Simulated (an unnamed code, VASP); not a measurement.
# Cross-check of Te2W between VASP and the unnamed code, part 2 of 2

Wanted: the spread between two codes on one cell, functional and k mesh. The structure shown is the end of the VASP relaxation below.

VASP 6.6.1 and the unnamed code.

So far: The structure; VASP: relaxation, LDA; the unnamed code: single point, LDA; Comparison.

## Step 5: VASP: band structure, LDA

Level of this step: LDA, no spin polarisation; plane waves and PAW (Te, W) (VASP).

The same path points are solved in both programs, so levels can be compared one by one.

INCAR reads:

```
SYSTEM = Te2W
PREC = Normal
ENCUT = 300
EDIFF = 1E-06
NELM = 120
ISMEAR = 0
SIGMA = 0.05
LREAL = .FALSE.
ALGO = Fast
GGA = CA
NBANDS = 22
LASPH = .TRUE.
LORBIT = 11
LWAVE = .FALSE.
LCHARG = .TRUE.
IDIPOL = 3
LDIPOL = .TRUE.
DIPOL = 0.5 0.5 0.5
LVHAR = .TRUE.
LVACPOTAV = .TRUE.
LELF = .TRUE.
NEDOS = 1500
```

POSCAR reads:

```
Te2W
1.0
    3.5618964630      0.0000000000      0.0000000000
   -1.7809482310      3.0846928220      0.0000000000
    0.0000000000      0.0000000000     18.5910695801
Te W
2 1
Direct
    0.3333333330      0.6666666670      0.5949399717
    0.3333333330      0.6666666670      0.4051338335
    0.0000000000      0.0000000000      0.4999748798
```

KPOINTS reads:

```
Automatic mesh
0
Gamma
9 9 1
0 0 0
```

KPOINTS_OPT reads:

```
Line mode
14
Line-mode
Reciprocal
  0.00000000   0.00000000   0.00000000 GAMMA
  0.50000000   0.00000000   0.00000000 M

  0.50000000   0.00000000   0.00000000 M
  0.33333333   0.33333333   0.00000000 K

  0.33333333   0.33333333   0.00000000 K
  0.00000000   0.00000000   0.00000000 GAMMA
```

The projector-augmented-wave data sets are Te and W (LDA family, release 64).

Command:

```bash
$ mpirun -np 2 vasp_std
```

Numbers of over 12 decimals in the logs are rounded to 6 here.

What it wrote:

```text
[banner, memory and clock lines left out]
running    2 mpi-ranks, on    1 nodes
[...]
LDA part: xc-table for (Slater(with rela. corr.)+CA(PZ))
 , standard interpolation
 POSCAR, INCAR and KPOINTS ok, starting setup
[...]
entering main loop
       N       E                     dE             d eps       ncg     rms          rms(c)
DAV:   1     0.688091275354E+02    0.68809E+02   -0.43284E+03   528   0.393E+02
DAV:   2    -0.152995578964E+02   -0.84109E+02   -0.78886E+02   754   0.101E+02
DAV:   3    -0.224641238192E+02   -0.71646E+01   -0.70692E+01   706   0.319E+01
DAV:   4    -0.226573088442E+02   -0.19319E+00   -0.19313E+00   718   0.594E+00
[...]
RMM:  21    -0.218868239991E+02   -0.58467E-05   -0.11765E-07   536   0.105E-03    0.806E-04
RMM:  22    -0.218868256704E+02   -0.16713E-05   -0.17773E-08   473   0.704E-04    0.555E-04
RMM:  23    -0.218868259857E+02   -0.31530E-06   -0.60646E-09   441   0.659E-04
|                                                                             |
[...]
|     workfunction values.                                                    |
|                                                                             |

   1 F= -.21886826E+02 E0= -.21886826E+02  d E =-.138342E-10
 Start KPOINTS_OPT (optional k-point list driver)
k-point batch [1-12\42]
       N       E                     dE             ncg
DAV:   1    -0.118068248347E+02   -0.19901E+04      528
DAV:   3    -0.109384070346E+04   -0.93826E+02      700
DAV:   4    -0.109638423864E+04   -0.25435E+01      734
DAV:   5    -0.109641295388E+04   -0.28715E-01      750
DAV:   6    -0.109641380492E+04   -0.85104E-03      716
DAV:   7    -0.109641381944E+04   -0.14519E-04      782
DAV:   8    -0.109641381976E+04   -0.32602E-06      504
[...]
k-point batch [37-42\42]
       N       E                     dE             ncg
DAV:   1     0.222330076651E+04   -0.24990E+03      264
DAV:   2     0.174718422294E+04   -0.47612E+03      344
DAV:   3     0.169994383677E+04   -0.47240E+02      352
DAV:   4     0.169865050614E+04   -0.12933E+01      366
DAV:   5     0.169863277020E+04   -0.17736E-01      364
DAV:   6     0.169863211657E+04   -0.65363E-03      368
DAV:   7     0.169863210566E+04   -0.10906E-04      364
DAV:   8     0.169863210515E+04   -0.50728E-06      302
```

From OUTCAR (step 5):

```text
  Total       -2.0139841     -2.0139841     -0.0267557     -0.0000000      0.0000000      0.0000000
  in kB      -15.7967964    -15.7967964     -0.2098598     -0.0000000      0.0000000      0.0000000
  external PRESSURE =     -10.6011509 kB  Pullay stress =       0.0000000 kB

 POSITION                                       TOTAL-FORCE (eV/Angst)
 -----------------------------------------------------------------------------------
     -0.00000      2.05646     11.06057        -0.000000      0.000000      0.001894
     -0.00000      2.05646      7.53187         0.000000      0.000000     -0.029378
      0.00000      0.00000      9.29507         0.000000     -0.000000      0.027484
 -----------------------------------------------------------------------------------
    total drift:                                0.000003     -0.000002      0.000027

  FREE ENERGIE OF THE ION-ELECTRON SYSTEM (eV)
  ---------------------------------------------------
  free  energy   TOTEN  =       -21.8868259857 eV

  energy  without entropy=      -21.8868259857  energy(sigma->0) =      -21.88682599

[... 1 part as in an earlier step ...]

[... 2 further parts left out ...]
[key lines of the parts left out:]
E-fermi :  -0.4595
```

Within 0.02 Å the cell has space group P-6m2; at a tight tolerance a small distortion makes it P3m1.

## Step 6: unnamed code: band structure, LDA

The same cell, functional (in two slightly different forms), mesh and smearing now go to the unnamed code, which takes its cutoff from its data sets.

input.yaml reads:

```yaml
crystal:
  lattice:
    - [3.561896463, 0.0, 0.0]
    - [-1.780948231, 3.084692822, 0.0]
    - [0.0, 0.0, 18.5910695801]
  atoms:
    - { symbol: Te, position: [0.333333333, 0.666666667, 0.5949399717] }
    - { symbol: Te, position: [0.333333333, 0.666666667, 0.4051338335] }
    - { symbol: W, position: [0.0, 0.0, 0.4999748798] }
hamiltonian:
  xc: lda
  pseudopotentials: { kind: paw }
kpoints:
  mp_grid: { grid: [9, 9, 1] }
  band_path:
    path:
      - [0.0, 0.0, 0.0]
      - [0.03846, 0.0, 0.0]
      - [0.07692, 0.0, 0.0]
      - [0.15385, 0.0, 0.0]
      - [0.19231, 0.0, 0.0]
      - [0.26923, 0.0, 0.0]
      - [0.30769, 0.0, 0.0]
      - [0.34615, 0.0, 0.0]
      - [0.42308, 0.0, 0.0]
      - [0.46154, 0.0, 0.0]
      - [0.5, 0.0, 0.0]
      - [0.48718, 0.02564, 0.0]
      - [0.47436, 0.05128, 0.0]
      - [0.44872, 0.10256, 0.0]
      - [0.4359, 0.12821, 0.0]
      - [0.41026, 0.17949, 0.0]
      - [0.39744, 0.20513, 0.0]
      - [0.37179, 0.25641, 0.0]
      - [0.35897, 0.28205, 0.0]
      - [0.34615, 0.30769, 0.0]
      - [0.33333, 0.33333, 0.0]
      - [0.30769, 0.30769, 0.0]
      - [0.25641, 0.25641, 0.0]
      - [0.23077, 0.23077, 0.0]
      - [0.20513, 0.20513, 0.0]
      - [0.15385, 0.15385, 0.0]
      - [0.12821, 0.12821, 0.0]
      - [0.07692, 0.07692, 0.0]
      - [0.05128, 0.05128, 0.0]
      - [0.0, 0.0, 0.0]
    npoints: 1
scf:
  occupations: { method: gaussian, width: 0.05 }
  n_extra_bands: 7
efield:
  axis: 3
  dipole_correction: true
  ramp_width: 0.04
output:
  forces: true
  eigenvalues: true
  write_density: true
  write_potential: true
  elf: true
  volumetric_format: npy
```

Command:

```bash
$ dft run input.yaml --threads 2 --pin off --max-ram 4608MiB --backend cpu --events-out ev --progress --plain --runs-dir out
```

What it wrote:

```text
[...]
Crystal: 3 atoms, lattice volume = 204.267 Å³
Basis set: ecut = 420 eV, 3957 PW (Γ)
Bands: 30, of which v1, the nominal top of the filled ones, is band 23 counted from 1 (22 counted from 0)
Symmetry: 6 space group operations
[...]
k-points: 12 of 81 (time reversal used)
[...]
k-point 0: bands = [... 19 lower, -0.3805, 0.3734, 0.3734, 1.0185, 4.4663, 4.4663, 4.7932, 4.7932, ... 3 higher]
  k-point 1: bands = [... 19 lower, -0.4518, 0.1283, 0.4927, 0.9711, 3.9471, 3.9564, 4.4545, 4.6821, ... 3 higher]
  k-point 2: bands = [... 19 lower, -0.3862, -0.0625, 0.2613, 0.6677, 3.1624, 3.7614, 3.8017, 5.0818, ... 3 higher]
  k-point 11: bands = [... 19 lower, -1.7999, -1.6959, -0.3585, 1.3680, 2.3236, 3.6433, 4.2692, 5.8256, ... 3 higher]
[key lines of the parts left out:]
SCF converged after 9 iterations
Free energy (F): -23784.325735 eV
Fermi energy:    1.845792 eV
Dipole field:    D = 0.000109 V/Å  (p = 0.000123 e·Å, saw-weighted, corrected)
Work function:   Φ+ = 4.5865 eV   Φ− = 4.5886 eV
```

Wall time 13 s (2 threads of Arm Neoverse N1, shared host); peak memory 0.41 GiB; 26 s of CPU time.

## Step 7: Side by side

Compared:

```csv
quantity,unnamed code,VASP,difference
gap over the path points (eV),0.956,0.955,+0.001
```

Levels at points of the path, from each program's valence-band top (eV; 4 filled, then empty):

```csv
k (reciprocal lattice),unnamed code,VASP
0.000 0.000 0.000,-1.75 -0.99 -0.99 -0.35 3.10 3.10 3.42,-1.72 -0.99 -0.99 -0.34 3.13 3.13 3.46
0.038 0.000 0.000,-1.80 -1.03 -0.96 -0.35 3.01 3.13 3.26,-1.78 -1.03 -0.96 -0.35 3.04 3.16 3.29
0.077 0.000 0.000,-1.90 -1.12 -0.91 -0.37 2.80 2.92 3.21,-1.90 -1.12 -0.90 -0.36 2.83 2.95 3.24
0.154 0.000 0.000,-1.69 -1.43 -0.91 -0.47 2.19 2.40 2.84,-1.69 -1.42 -0.88 -0.46 2.22 2.42 2.87
0.192 0.000 0.000,-1.61 -1.55 -1.00 -0.58 1.93 2.35 2.61,-1.61 -1.55 -0.97 -0.58 1.95 2.36 2.63
0.269 0.000 0.000,-1.97 -1.28 -1.23 -0.90 1.70 2.18 2.57,-1.97 -1.24 -1.22 -0.89 1.71 2.19 2.58
0.308 0.000 0.000,-2.13 -1.40 -1.06 -1.03 1.70 2.01 2.78,-2.13 -1.36 -1.05 -1.03 1.71 2.02 2.79
0.346 0.000 0.000,-2.27 -1.49 -1.10 -0.90 1.75 1.87 3.00,-2.27 -1.45 -1.10 -0.89 1.75 1.88 3.01
0.423 0.000 0.000,-2.46 -1.59 -1.02 -0.67 1.71 1.90 3.40,-2.46 -1.56 -1.01 -0.66 1.71 1.89 3.41
0.462 0.000 0.000,-2.51 -1.61 -0.93 -0.61 1.68 1.97 3.15,-2.51 -1.58 -0.92 -0.59 1.67 1.96 3.17
```

At this near-relaxed geometry the largest component of a force difference is 5 meV/Å. Among the levels compared at these points, filled levels agree within 36 meV and empty ones within 35 meV.

## Step 8: Summary of results

```yaml
difference_in_gap_on_the_k_mesh_single_point_lda: 0.0012 eV
difference_in_gap_over_the_path_points_band_structure_lda: 8.0e-4 eV
```

The difference in gap on the k mesh is 0.0012 eV (single point, LDA), within the 0.08 eV picked in this series as the mark of a large difference. Such differences can come from data sets, numerical settings and the points named under the comparisons, not from the functional's error against experiment.

[Lines on the potential files, build, host, timing and source positions are cut from VASP's logs without a mark.]

[Logs are printed without paths, hosts, clocks, repeated set-up lines and the standing remarks that a program may print on its own settings, such as how far it seeks lower states.]

[Hosts, paths, dates, database ids (printed as entryN), source tags and the programs' standing remarks are cut or masked in the printed files.]
